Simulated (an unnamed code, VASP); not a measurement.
# ZnSe (Stilleite): VASP beside the unnamed code, part 2 of 2

Aim: how closely do two programs agree when they are given the same cell, functional and k mesh? The cell is taken from a series of runs on this material, whose earlier steps may have relaxed, scaled, displaced or heated it; both programs get it as it stands.

VASP 6.6.1 and the unnamed code.

So far: The structure; VASP: zone-centre phonons, LDA.

## Step 3: unnamed code: zone-centre phonons, LDA

Level of this step: the unnamed code beside VASP: Kohn-Sham DFT, plane waves, LDA (unnamed code).

The unnamed code runs on its PAW soft_1 files.

The same cell, functional (in two slightly different forms) and mesh now go to the unnamed code, which takes its cutoff from its data sets.

File input.yaml:

```yaml
crystal:
  lattice:
    - [0.0, 2.8393489342, 2.7151133419]
    - [2.8393489342, 0.0, 2.7151133419]
    - [2.8393489342, 2.8393489342, 0.0]
  atoms:
    - { symbol: Zn, position: [0.0, 0.0, 0.0] }
    - { symbol: Se, position: [0.75, 0.75, 0.75] }
kpoints:
  mp_grid: { grid: [12, 12, 12] }
hamiltonian:
  xc: lda
  pseudopotentials: { kind: paw, paw: { folder: soft_1 }, xc_functional: pbe }
scf:
  occupations: { method: fixed }
output:
  eigenvalues: true
phonons:
  method: dfpt
  dielectric: true
  rigid_motions: translations
```

Command:

```sh
$ dft run input.yaml --threads 4 --pin off --max-ram 10240MiB --backend cpu --events-out ev --progress --plain --runs-dir out
```

Numbers of over 12 decimals in the logs are rounded to 6 here.

Log:

```text
Engine: dft, aarch64-unknown-linux-gnu
Pseudopotentials: kind: paw
Pseudopotential: Zn, paw, valence charge 12, recommended cutoff 420 eV (normal), soft_1/Zn.paw
Pseudopotential: Se, paw, valence charge 16, recommended cutoff 420 eV (normal), soft_1/Se.paw
Functional definition: SPW92
  exchange = slater_x
  correlation = pw_c
Crystal: 2 atoms, lattice volume = 43.778 Å³
Basis set: ecut = 420 eV, 869 PW (Γ), exchange–correlation on 54×54×54 points (8 copies of the dense FFT grid, shifted against one another)
Bands: 18, of which v1, the nominal top of the filled ones, is band 14 counted from 1 (13 counted from 0)
Symmetry: 8 space group operations
k-points: 868 of 1728 (irreducible under 1 space group operation, time reversal used)
Non-local potential: Zn, projectors of the file, l = 0: 2, l = 1: 2, l = 2: 3, l = 3: 1
Non-local potential: Se, projectors of the file, l = 0: 2, l = 1: 2, l = 2: 3, l = 3: 1
PAW form: soft (Blöchl's): semilocal exchange-correlation on the pseudo side does not see the compensation charge
PAW frozen core: Zn, regenerated for the run's functional, and the local potential with it (the file was generated under x = pbe(κ = 0.804, μ = 0.219515), c = pbe(β = 0.066725))
PAW frozen core: Se, regenerated for the run's functional, and the local potential with it (the file was generated under x = pbe(κ = 0.804, μ = 0.219515), c = pbe(β = 0.066725))
PAW one-centre angular grid: Zn, 590 points (default); XC on 64 Gauss nodes
PAW one-centre angular grid: Se, 590 points (default); XC on 64 Gauss nodes
Initial density: superposition of atomic densities (chi_scale 0.1, normalization cell, long waves kept (reshape's long-wave potential 0.00 eV rms))
Initial wavefunctions: pseudopotential atomic-orbital guess
Functional: x = slater, c = lda
SCF iter   1: F=—  HF=-8631.201237 eV  |F-HF|=—  |Δ(HF+E_count)|=         —  Δρ=5.95e-2  dr2=9.93e-1  ethr=3.10e-3  ⟨swp⟩=4.3  Hψ=74698  notcnv=0  defer=1429
preconditioner: auto → none  [insulator: Δε(μ)=1.042 eV  Ē_g=12.944 eV  n_scr=14 (ndim 8)  ℏωp=23.8 eV  f_vac=0.038  ε∞_Penn≈4.4]
SCF iter   2: F=—  HF=-8630.947076 eV  |F-HF|=—  |Δ(HF+E_count)|=   2.54e-1  Δρ=2.67e-2  dr2=1.93e-1  ethr=3.10e-3  ⟨swp⟩=3.0  Hψ=34472  notcnv=0  defer=1690
SCF iter   3: F=—  HF=-8630.860396 eV  |F-HF|=—  |Δ(HF+E_count)|=   8.67e-2  Δρ=1.16e-2  dr2=3.09e-2  ethr=6.90e-4  ⟨swp⟩=2.0  Hψ=31242  notcnv=0  defer=1670
SCF iter   4: F=—  HF=-8630.852367 eV  |F-HF|=—  |Δ(HF+E_count)|=   8.03e-3  Δρ=2.76e-3  dr2=1.83e-3  ethr=1.11e-4  ⟨swp⟩=2.2  Hψ=31529  notcnv=0  defer=1724
SCF iter   5: F=—  HF=-8630.852656 eV  |F-HF|=—  |Δ(HF+E_count)|=   2.89e-4  Δρ=1.01e-3  dr2=3.06e-4  ethr=6.52e-6  ⟨swp⟩=2.1  Hψ=25288  notcnv=0  defer=1732
SCF iter   6: F=—  HF=-8630.852712 eV  |F-HF|=—  |Δ(HF+E_count)|=   5.58e-5  Δρ=6.33e-5  dr2=1.23e-6  ethr=1.09e-6  ⟨swp⟩=2.0  Hψ=29511  notcnv=0  defer=1736
SCF iter   7: F=—  HF=-8630.852710 eV  |F-HF|=—  |Δ(HF+E_count)|=   1.76e-6  Δρ=2.38e-5  dr2=2.39e-7  ethr=4.41e-9  ⟨swp⟩=2.0  Hψ=27778  notcnv=0  defer=194
SCF iter   8: F=—  HF=-8630.852710 eV  |F-HF|=—  |Δ(HF+E_count)|=   9.56e-8  Δρ=8.03e-6  dr2=1.43e-8  ethr=8.55e-10  ⟨swp⟩=3.0  Hψ=27683  notcnv=0  defer=210
SCF iter   9: F=—  HF=-8630.852710 eV  |F-HF|=—  |Δ(HF+E_count)|=   3.30e-9  Δρ=5.77e-7  dr2=8.19e-11  ethr=1.00e-12  ⟨swp⟩=8.0  Hψ=112687  notcnv=0
SCF iter  10: F=-8630.852710 eV  HF=-8630.852710 eV  |F-HF|=1.82e-12  |Δ(HF+E_count)|=  4.91e-11  Δρ=5.11e-8  dr2=5.78e-13  ethr=1.00e-12  ⟨swp⟩=6.0  Hψ=79281  notcnv=0
SCF 1 converged in 10 iterations: F = -8630.852710 eV  dr2 = 5.78e-13
  greatest PAW one-centre occupation: 1.000 electrons in one spin orbital (limit 2), on the Se atom at site 1 (counted from 0), in its partial waves of l = 2
NSCF: frozen V_eff on 3 k-points
DFPT response loops at Γ: preconditioner auto → none (the input reference at scf.mixing.eps_inf says where Resta's filter doesn't serve); β = 0.50; Broyden in place of MSR1
── the response to a field inside a basis, on 14×14×14 k-points: an SCF that follows is theirs, and a resumed run solves both again ──
Bands: 15, of which v1, the nominal top of the filled ones, is band 14 counted from 1 (13 counted from 0)
k-points: 735
Initial density: handed on by an earlier stage of this run
Initial wavefunctions: pseudopotential atomic-orbital guess (no wavefunctions were taken with the density)
Eigensolver: Dense (735 Hₖ)
SCF iter   1: F=—  HF=-8630.851850 eV  |F-HF|=—  |Δ(HF+E_count)|=         —  Δρ=1.34e-4  dr2=2.46e-6  ethr=1.00e-1
preconditioner: auto → none  [insulator: Δε(μ)=1.170 eV  Ē_g=9.614 eV  n_scr=14 (ndim 8)  ℏωp=23.8 eV  f_vac=0.095  ε∞_Penn≈7.1]
SCF iter   2: F=—  HF=-8630.851849 eV  |F-HF|=—  |Δ(HF+E_count)|=   1.31e-6  Δρ=1.45e-4  dr2=3.91e-6  ethr=8.80e-9
SCF iter   3: F=—  HF=-8630.851850 eV  |F-HF|=—  |Δ(HF+E_count)|=   1.48e-6  Δρ=1.16e-4  dr2=3.35e-6  ethr=8.80e-9
SCF iter   4: F=-8630.851848 eV  HF=-8630.851848 eV  |F-HF|=1.51e-8  |Δ(HF+E_count)|=   1.73e-6  Δρ=1.05e-5  dr2=2.44e-8  ethr=8.80e-9
SCF 1 converged in 4 iterations: F = -8630.851848 eV  dr2 = 2.44e-8
DFPT response loops at Γ: mixed as the last ones told, above
WARN: field response: ε∞ stands inside a basis, on 14×14×14 points; the force constants stand on the 12×12×12 k-mesh, whose period is 11.80 times the interband length at k = (0.0000, 0.0000, 0.0000), direct gap 1.076 eV, under 14: take them and everything formed from them as unconverged, and compare with a denser kpoints.mp_grid
SCF converged after 10 iterations
Free energy (F): -8630.852710 eV
Harris-Foulkes:  -8630.852710 eV  (|F-HF|=1.82e-12)
Internal energy: -8630.852710 eV  (E = F + TS)
E sigma→0 (E₀):  -8630.852710 eV
Fermi energy:    6.851119 eV
--- Per-component energies (eV) ---
  E_band       = -389.054221
  E_kinetic    = 260.195885
  E_local      = -4789.291348  (includes V_loc(G=0)·N_el)
  E_nonlocal   = 471.841156
  E_hartree    = 2213.930104
  E_xc         = -162.904037
  E_vxc        = -142.716610  (∫ρ·V_xc dr)
  E_paw        = -3871.157901  (= ΣΔE_a)
  E_vpaw       = -616.942863  (= ΣTr[D̂ρ^β])
  E_aug_tail   = -0.000651  (compensation charges beyond the density's cutoff)
  E_ewald      = -2757.240421
  E_core_change = 3.774503  (= ΣΔE_core)
  E_smearing   = -0.000000  (= −TS)
  E_closure    = 0.000000  (closes the sum)
  Σ components = -8630.852710   (vs F -8630.852710, Δ=0.00e0)
--- Band table (eV; the first three rows and the last of 868) ---
  k-point 0: bands = [... 10 lower, 0.3452, 6.6943, 6.6943, 6.8511, 7.9271, 12.4529, 12.4716, 12.4716]
  k-point 1: bands = [... 10 lower, 0.3439, 5.9378, 6.6105, 6.7323, 8.5800, 12.3682, 12.5943, 12.6128]
  k-point 2: bands = [... 10 lower, 0.3413, 4.7251, 6.3980, 6.5503, 9.2324, 12.4808, 12.8581, 12.9609]
  k-point 867: bands = [... 10 lower, 0.5112, 1.2123, 5.6862, 5.9484, 9.1452, 12.8632, 13.2640, 15.2058]
--- Phonons (Γ-DFPT): 4 representative perturbations + reference, on 868 of 1728 k-points (Σ response iterations 13) ---
  k mesh reduced under 1 symmetry operation, with k and −k counted as one. Each operation leaves every solved perturbation unchanged. A smaller set is not considered because the run solves the response to a homogeneous field
  ASR residual: 9.747e-5 → 0.000e0 eV/Å²; symmetrization residual: 7.355e-6 eV/Å²
  ASR residual per site (eV/Å²): 9.75e-5 2.03e-5
  Γ frequencies (cm⁻¹): 0.00 0.00 0.00 209.70 212.86 212.86
  ε∞ (high-frequency dielectric tensor):
        7.635994     0.000000     0.000000
        0.000000     7.635994     0.000000
        0.000000     0.000000     7.474945
  ε⁰ (static dielectric tensor: ions relaxed, cell fixed):
       10.532476     0.000000    -0.000000
        0.000000    10.532476     0.000000
       -0.000000     0.000000    10.060430
  ε⁰ − ε∞ (ionic part):
        2.896482     0.000000    -0.000000
        0.000000     2.896482    -0.000000
       -0.000000    -0.000000     2.585485
  softest optical mode at Γ: 209.70 cm⁻¹; the repairs (sum rule, projections) moved no ω² at Γ by more than (0.77 cm⁻¹)²
  Born effective charges Z* (e; rows j = field, columns β = displacement):
    site 0:
         2.04357    0.00000   -0.00000
         0.00000    2.04357    0.00000
        -0.00000    0.00000    1.90210
    site 1:
        -2.04357   -0.00000    0.00000
         0.00000   -2.04357   -0.00000
         0.00000   -0.00000   -1.90210
  Z* charge neutrality: 3.287e-4 e pre-enforcement
  solved inside a basis spanned on kpoints, on 14×14×14 k-points transformed towards the longest dipole: ε∞ is read to err by 2.0e-2, Z* by 1.7e-2 e (field_mesh: kpoints solves on kpoints); Z* is corrected for what the basis lacks
  optical modes at Γ without the LO–TO term, one row a degenerate level:
      ω (cm⁻¹)  modes    IR ((D/Å)²/amu)
        209.70      1             2.3337
        212.86      2             5.3874
  optical modes at Γ + LO–TO along q̂ = [1.0000, 0.0000, 0.0000]:
      ω (cm⁻¹)  modes    IR ((D/Å)²/amu)
        209.70      1             2.3337
        212.86      1             2.6937
        249.99      1             2.6937
  optical modes at Γ + LO–TO along q̂ = [0.0000, 1.0000, 0.0000]:
      ω (cm⁻¹)  modes    IR ((D/Å)²/amu)
        209.70      1             2.3337
        212.86      1             2.6937
        249.99      1             2.6937
  optical modes at Γ + LO–TO along q̂ = [0.0000, 0.0000, 1.0000]:
      ω (cm⁻¹)  modes    IR ((D/Å)²/amu)
        212.86      2             5.3874
        243.28      1             2.3337
```

Wall time 2.8 min (4 threads of Arm Neoverse V2, shared host); peak memory 3.3 GiB.

## Step 4: Side by side

Known differences besides the potentials themselves: the two LDA forms differ slightly; fixed occupations in the unnamed code, narrow Gaussian smearing in VASP; VASP's response is taken on the typed mesh, the unnamed code refines its own for the field response alone; the data sets hold 28 valence electrons in the unnamed code (on its PAW soft_1 files) and 18 in VASP; the cutoff is 420 eV in the unnamed code and 500 eV in VASP; VASP's log shows a relativistic correction to its local exchange, the unnamed code's none. Total energies have different zeros and are not compared.

Both answers:

```tsv
quantity	unnamed code	VASP	difference
ε∞ xx	7.64	7.65	-0.21 %
ε∞ yy	7.64	7.65	-0.21 %
ε∞ zz	7.47	7.54	-0.90 %
Born charge of Zn1 (mean of the diagonal) (e)	2.00	2.00	0.00
Born charge of Se2 (mean of the diagonal) (e)	-2.00	-2.00	0.00
optical mode 1 (cm⁻¹)	209.7	211.4	-0.80 %
optical mode 2 to 3 (cm⁻¹)	212.9	214.9	-0.97 %
```

Modes are paired by rising frequency, not by their patterns, so a pair may set unlike modes beside each other; they are those without the splitting of longitudinal modes.

## Step 5: What came out

```json
{
  "r.m.s. difference of the optical zone-centre modes, each program's sorted by frequency (zone-centre phonons, LDA)": "2.0 cm⁻¹",
  "difference in optical mode 2 to 3 (zone-centre phonons, LDA)": "-1.0 %"
}
```

The r.m.s. difference of the optical zone-centre modes, each program's sorted by frequency is 2.0 cm⁻¹ (zone-centre phonons, LDA). The data sets hold unlike numbers of valence electrons (28 in the unnamed code and 18 in VASP), so part of the differences may come from the potentials. Among the rows given in per cent, the largest difference of the zone-centre phonons, LDA pair is in optical mode 2 to 3, -1.0 %. Such differences can come from data sets, numerical settings and the points named under the comparisons, not from the functional's error against experiment.

[Lines on the potential files, build, host, timing and source positions are cut from VASP's logs without a mark.]

[Logs are printed without paths, hosts, clocks, repeated set-up lines and the standing remarks that a program may print on its own settings, such as how far it seeks lower states.]

[Hosts, paths, dates, database ids (printed as entryN), source tags and the programs' standing remarks are cut or masked in the printed files.]

[VASP runs that did not converge can be left out without a line of their own.]
